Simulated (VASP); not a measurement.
# LaBr3 (P6_3/m) in VASP: single point with r2SCAN

Aim: the single point of LaBr3 with r2SCAN.

Program: VASP 6.6.1. These are calculated values, not measurements. Logs are shortened: lines on timing, memory, paths and dates and some standing lists are left out, and cuts for length are marked.

## 1. The cell of the first run

Symmetry: P6_3/m, No. 176, hexagonal system. The conventional cell has a = 7.924 Å, b = 7.924 Å, c = 4.451 Å, α = 90.00°, β = 90.00°, γ = 120.00°. La (site symmetry -6) has 9 Br at 3.06 to 3.13 Å within 4.0 Å. Br (site symmetry m) has 3 La at 3.06 to 3.13 Å and 8 Br at 3.54 to 3.65 Å within 4.0 Å.

## 2. Single point, r2SCAN

POSCAR

```
LaBr3
1.0
    7.9241612422      0.0000000284      0.0000000000
   -3.9620806457      6.8625249252      0.0000000000
    0.0000000000      0.0000000000      4.4512202819
La Br
2 6
Direct
    0.6666666667      0.3333333333      0.7499999997
    0.3333333334      0.6666666667      0.2499999999
    0.6141577034      0.7000396067      0.7499999997
    0.9141180968      0.6141577033      0.2499999999
    0.3858422967      0.2999603933      0.2499999999
    0.0858819034      0.3858422967      0.7499999997
    0.2999603934      0.9141180968      0.7499999997
    0.7000396067      0.0858819033      0.2499999999
```

INCAR.step1

```
SYSTEM = LaBr3
PREC = Accurate
ENCUT = 520
ISMEAR = -1
SIGMA = 0.01
LREAL = .False.
LASPH = .True.
NELM = 60
NBANDS = 42
GGA = PE
ALGO = Normal
EDIFF = 1E-4
LWAVE = .True.
LCHARG = .False.
```

INCAR.step2

```
SYSTEM = LaBr3
PREC = Accurate
ENCUT = 520
EDIFF = 1E-6
ISMEAR = -1
SIGMA = 0.01
LREAL = .False.
LASPH = .True.
NELM = 60
ALGO = Normal
ISIF = 2
LWAVE = .False.
LCHARG = .False.
METAGGA = R2SCAN
LMIXTAU = .True.
NBANDS = 42
ISTART = 1
```

KPOINTS

```
Automatic mesh
0
Gamma
  4 4 6
  0 0 0
```

Potentials or basis: VASP PAW PBE potentials, release 64 (La, Br).

Run with:

```console
cat potpaw_PBE.64/La/POTCAR potpaw_PBE.64/Br/POTCAR > POTCAR
cp INCAR.step1 INCAR
mpirun -np 1 vasp_std > vasp.out
cp INCAR.step2 INCAR
mpirun -np 1 vasp_std > vasp.out
```

OUTCAR:

```text
SYSTEM = LaBr3
   PREC = Accurate
   ENCUT = 520
   EDIFF = 1E-6
   ISMEAR = -1
   LREAL = .False.
   LASPH = .True.
   NELM = 60
   ISIF = 2
   METAGGA = R2SCAN
   ISTART = 1

 ion  position               nearest neighbor table
   1  0.667  0.333  0.750-   8 3.06   5 3.06   4 3.06   8 3.06   5 3.06   4 3.06   7 3.13   6 3.13
                             3 3.13
   2  0.333  0.667  0.250-   6 3.06   3 3.06   7 3.06   6 3.06   3 3.06   7 3.06   4 3.13   8 3.13
                             5 3.13
   3  0.614  0.700  0.750-   2 3.06   2 3.06   1 3.13
   4  0.914  0.614  0.250-   1 3.06   1 3.06   2 3.13
   5  0.386  0.300  0.250-   1 3.06   1 3.06   2 3.13
   6  0.086  0.386  0.750-   2 3.06   2 3.06   1 3.13
   7  0.300  0.914  0.750-   2 3.06   2 3.06   1 3.13
   8  0.700  0.086  0.250-   1 3.06   1 3.06   2 3.13

  LATTYP: Found a hexagonal cell.
 ALAT       =     7.9241612422
 C/A-ratio  =     0.5617276259

  Lattice vectors:

 A1 = (   7.9241612422,   0.0000000284,   0.0000000000)
 A2 = (  -3.9620806457,   6.8625249252,   0.0000000000)
 A3 = (   0.0000000000,   0.0000000000,   4.4512202819)

Analysis of symmetry for initial positions (statically):
=====================================================================
 Subroutine PRICEL returns:
 Original cell was already a primitive cell.

 Routine SETGRP: Setting up the symmetry group for a
 hexagonal supercell.

 Subroutine GETGRP returns: Found 12 space group operations
 (whereof  6 operations were pure point group operations)
 out of a pool of 24 trial point group operations.

The static configuration has the point symmetry S_6 .
 The point group associated with its full space group is C_6h.

Analysis of symmetry for dynamics (positions and initial velocities):
=====================================================================
 Subroutine PRICEL returns:
 Original cell was already a primitive cell.

 Routine SETGRP: Setting up the symmetry group for a
 hexagonal supercell.

 Subroutine GETGRP returns: Found 12 space group operations
 (whereof  6 operations were pure point group operations)
 out of a pool of 24 trial point group operations.

The dynamic configuration has the point symmetry S_6 .
 The point group associated with its full space group is C_6h.

 Subroutine INISYM returns: Found 12 space group operations
 (whereof  6 operations are pure point group operations),
 and found     1 'primitive' translations

----------------------------------------------------------------------------------------

                                     Primitive cell

  volume of cell :     242.0563

  direct lattice vectors                    reciprocal lattice vectors
     7.924161242  0.000000028  0.000000000     0.126196321  0.072859481  0.000000000
    -3.962080646  6.862524925  0.000000000    -0.000000001  0.145718960  0.000000000
     0.000000000  0.000000000  4.451220282     0.000000000  0.000000000  0.224657495

  length of vectors
     7.924161242  7.924161242  4.451220282     0.145718960  0.145718960  0.224657495

  position of ions in fractional coordinates (direct lattice)
     0.666666667  0.333333333  0.750000000
     0.333333333  0.666666667  0.250000000
     0.614157703  0.700039607  0.750000000
     0.914118097  0.614157703  0.250000000
     0.385842297  0.299960393  0.250000000
     0.085881903  0.385842297  0.750000000
     0.299960393  0.914118097  0.750000000
     0.700039607  0.085881903  0.250000000

  ion indices of the primitive-cell ions
   primitive index   ion index
                 1           1
                 2           2
                 3           3
                 4           4
                 5           5
                 6           6
                 7           7
                 8           8

----------------------------------------------------------------------------------------

 KPOINTS: Automatic mesh

Automatic generation of k-mesh.
 Grid dimensions read from file:
 generate k-points for:    4    4    6

 Generating k-lattice:

  Cartesian coordinates                     Fractional coordinates (reciprocal lattice)
     0.031549080  0.018214870  0.000000000     0.250000000  0.000000000  0.000000000
    -0.000000000  0.036429740  0.000000000     0.000000000  0.250000000  0.000000000
     0.000000000  0.000000000  0.037442916     0.000000000  0.000000000  0.166666667

  Length of vectors
     0.036429740  0.036429740  0.037442916

  Shift w.r.t. Gamma in fractional coordinates (k-lattice)
     0.000000000  0.000000000  0.000000000

 Subroutine IBZKPT returns following result:
 ===========================================

 Found     16 irreducible k-points:

 Following reciprocal coordinates:
            Coordinates               Weight
  0.000000  0.000000  0.000000      1.000000
  0.250000  0.000000  0.000000      6.000000
  0.500000  0.000000  0.000000      3.000000
  0.250000  0.250000  0.000000      6.000000
  0.000000  0.000000  0.166667      2.000000
  0.250000  0.000000  0.166667     12.000000
[... 8 lines left out ...]
  0.500000  0.000000  0.500000      3.000000
  0.250000  0.250000  0.500000      6.000000
   k-points           NKPTS =     16   k-points in BZ     NKDIM =     16   number of bands    NBANDS=     42
   number of dos      NEDOS =    301   number of ions     NIONS =      8
   total plane-waves  NPLWV = 129600
   dimension x,y,z NGX =    60 NGY =   60 NGZ =   36
   dimension x,y,z NGXF=   120 NGYF=  120 NGZF=   72
   ions per type =               2   6
   NGX,Y,Z   is equivalent  to a cutoff of  12.59, 12.59, 13.45 a.u.
   NGXF,Y,Z  is equivalent  to a cutoff of  25.18, 25.18, 26.89 a.u.
 SYSTEM =  LaBr3
   PREC   = accura    normal or accurate (medium, high low for compatibility)
   ISTART =      1    job   : 0-new  1-cont  2-samecut
   ICHARG =      0    charge: 1-file 2-atom 10-const
   ISPIN  =      1    spin polarized calculation?
   LNONCOLLINEAR =      F non collinear calculations
   LSORBIT =      F    spin-orbit coupling
   LASPH  =      T    aspherical Exc in radial PAW
   ENCUT  =  520.0 eV  38.22 Ry    6.18 a.u.  14.73 14.73  8.28*2*pi/ulx,y,z
   NELM   =     60;   NELMIN=  2; NELMDL=  0     # of ELM steps
   EDIFF  = 0.1E-05   stopping-criterion for ELM
   LREAL  =      F    real-space projection
   EDIFFG = 0.1E-04   stopping-criterion for IOM
   NSW    =      0    number of steps for IOM
   IBRION =     -1    ionic relax: 0-MD 1-quasi-New 2-CG
   NFREE  =      0    steps in history (QN), initial steepest desc. (CG)
   ISIF   =      2    stress and relaxation
   ISYM   =      2    0-nonsym 1-usesym 2-fastsym
   POTIM  = 0.5000    time-step for ionic-motion
   TEBEG  =    0.0;   TEEND  =   0.0 temperature during run
   PSTRESS=    0.0 pullay stress
   NELECT =      64.0000    total number of electrons
   NUPDOWN=      -1.0000    fix difference up-down
   EMIN   =  10.00;   EMAX   =-10.00  energy-range for DOS
   EFERMI =   0.00;   METHOD = LEGACY
   ISMEAR =    -1;   SIGMA  =   0.01  broadening in eV -4-tet -1-fermi 0-gaus
   EFERMI_NEDOS =   21; number of points for ismear=-14 and -15
   IALGO  =     38    algorithm
   IMIX   =      4    mixing-type and parameters
     AMIX     =   0.40;   BMIX     =  1.00
     AMIX_MAG =   1.60;   BMIX_MAG =  1.00
  volume/ion in A,a.u.               =      30.26       204.18
  Fermi-wavevector in a.u.,A,eV,Ry     =   1.050742  1.985614 15.021628  1.104059
  Thomas-Fermi vector in A             =   2.185757
   LORBIT       =      0    0 simple, 1 ext, 2 COOP (PROOUT), +10 PAW based schemes
   METAGGA = R2SCAN    functional components
   LHFCALC =     F    Hartree Fock is set to
   AEXX    =    0.0000 exact exchange contribution
   IVDW    =     0    specifies the selected vdW correction
   LEPSILON=     F    determine dielectric tensor
   LRPA    =     F    only Hartree local field effects (RPA)
 non-spin polarized calculation
  energy-cutoff  :      520.00
  volume of cell :      242.06
 maximum number of plane-waves:      6544
 NGX is ok and might be reduce to    60
   NGX = 29   NGY = 29   NGZ = 17

 number of electron      63.9999997 magnetization

 Free energy of the ion-electron system (eV)
  ---------------------------------------------------
  ext. energy  EPLUGINS =         0.00000000
  ---------------------------------------------------
  free energy    TOTEN  =      -157.44042014 eV

  energy without entropy =     -157.44042014  energy(sigma->0) =     -157.44042014

 E-fermi :   2.2476     XC(G=0):  -9.2231

 val. band max:        1.9778706385   @ k =   0.0000   0.0000   0.0000
 cond. band min:       5.7113513072   @ k =   0.0000   0.0000   0.0000
 fundamental gap:      3.7334806687
 Fermi energy:         2.2475775551

 k-point     1 :       0.0000    0.0000    0.0000
  band No.  band energies     occupation
      1     -30.4490      2.00000
      2     -30.4411      2.00000
      3     -14.1470      2.00000
      4     -14.1470      2.00000
      5     -13.8695      2.00000
      6     -13.8695      2.00000
[... 34 lines left out ...]
     41       6.0021      0.00000
     42       6.0158      0.00000

 k-point     2 :       0.2500    0.0000    0.0000
  band No.  band energies     occupation
      1     -30.4480      2.00000
      2     -30.4421      2.00000
      3     -14.1886      2.00000
      4     -14.1547      2.00000
      5     -13.8979      2.00000
      6     -13.8209      2.00000
[... 34 lines left out ...]
     41       5.9939      0.00000
     42       6.0083      0.00000

 k-point     3 :       0.5000    0.0000    0.0000
  band No.  band energies     occupation
      1     -30.4464      2.00000
      2     -30.4437      2.00000
      3     -14.2212      2.00000
      4     -14.1638      2.00000
      5     -13.9212      2.00000
      6     -13.7810      2.00000
[... 537 lines left out ...]
      4     -14.3266      2.00000
      5     -13.8061      2.00000
      6     -13.8061      2.00000
[... 34 lines left out ...]
     41       5.9641      0.00000
     42       5.9740      0.00000

 k-point    16 :       0.2500    0.2500    0.5000
  band No.  band energies     occupation
      1     -30.4334      2.00000
      2     -30.4334      2.00000
      3     -14.3265      2.00000
      4     -14.3265      2.00000
      5     -13.8075      2.00000
      6     -13.8075      2.00000
[... 34 lines left out ...]
     41       5.9494      0.00000
     42       5.9670      0.00000

------------------------ aborting loop because EDIFF is reached ----------------------------------------

  FORCE on cell =-STRESS in cart. coord.  units (eV):
  Direction    XX          YY          ZZ          XY          YZ          ZX
  --------------------------------------------------------------------------------------
  -------------------------------------------------------------------------------------
  Total        3.2069485      3.2069485      3.6736100     -0.0000002      0.0000000      0.0000000
  in kB       21.2268835     21.2268835     24.3157297     -0.0000014      0.0000000      0.0000000
  external PRESSURE =      22.2564989 kB  Pullay stress =       0.0000000 kB

 VOLUME and BASIS-vectors are now :
 -----------------------------------------------------------------------------
  energy-cutoff  :      520.00
  volume of cell :      242.06
      direct lattice vectors                 reciprocal lattice vectors
     7.924161242  0.000000028  0.000000000     0.126196321  0.072859481  0.000000000
    -3.962080646  6.862524925  0.000000000    -0.000000001  0.145718960  0.000000000
     0.000000000  0.000000000  4.451220282     0.000000000  0.000000000  0.224657495

 POSITION                                       TOTAL-FORCE (eV/Angst)
 -----------------------------------------------------------------------------------
      3.96208      2.28751      3.33842         0.000000     -0.000000     -0.000000
     -0.00000      4.57502      1.11281        -0.000000     -0.000000      0.000000
      2.09307      4.80404      3.33842         0.101421      0.113525     -0.000000
      4.81028      4.21467      1.11281        -0.047605      0.144596      0.000000
      1.86901      2.05849      1.11281        -0.101421     -0.113525      0.000000
     -0.84820      2.64785      3.33842         0.047605     -0.144596      0.000000
     -1.24488      6.27316      3.33842        -0.149026      0.031071     -0.000000
      5.20696      0.58937      1.11281         0.149026     -0.031071     -0.000000
 -----------------------------------------------------------------------------------
    total drift:                               -0.000002      0.000000      0.000006

  FREE ENERGIE OF THE ION-ELECTRON SYSTEM (eV)
  ---------------------------------------------------
  free  energy   TOTEN  =      -157.4404201371 eV

  energy  without entropy=     -157.4404201371  energy(sigma->0) =     -157.44042014
```

Wall time 8 min (1 thread of Intel Xeon Platinum 8488C (Sapphire Rapids), shared host); peak memory 0.45 GiB.

Results:

```
Free energy            : -157.4404 eV
Pressure               : 2.2 GPa
Largest force          : 0.152 eV/Å
Band gap on the k mesh : 3.73 eV
```

Forces on the atoms (eV/Å):
```
La   0.000  0.000  0.000
La   0.000  0.000  0.000
Br   0.101  0.114  0.000
Br  -0.048  0.145  0.000
Br  -0.101 -0.114  0.000
Br   0.048 -0.145  0.000
Br  -0.149  0.031  0.000
Br   0.149 -0.031  0.000
```

Levels at points of the mesh, in eV from the valence-band top:
```csv
k point,band 30,band 31,band 32,band 33,band 34,band 35
"(0.00, 0.00, 0.00)",-0.10,0.00,0.00,3.73,3.87,3.87
"(0.50, 0.00, 0.00)",-0.62,-0.34,-0.02,3.83,3.84,3.87
"(0.00, 0.00, 0.50)",-0.60,-0.60,-0.60,3.78,3.78,3.95
"(0.50, 0.00, 0.50)",-0.55,-0.31,-0.31,3.82,3.82,3.92
```

Caveat: the PAW data sets were made with another functional, which shifts forces and pressure a little; spin-orbit coupling is left out, which moves the levels of the heavy elements. A k mesh can miss the band edges.
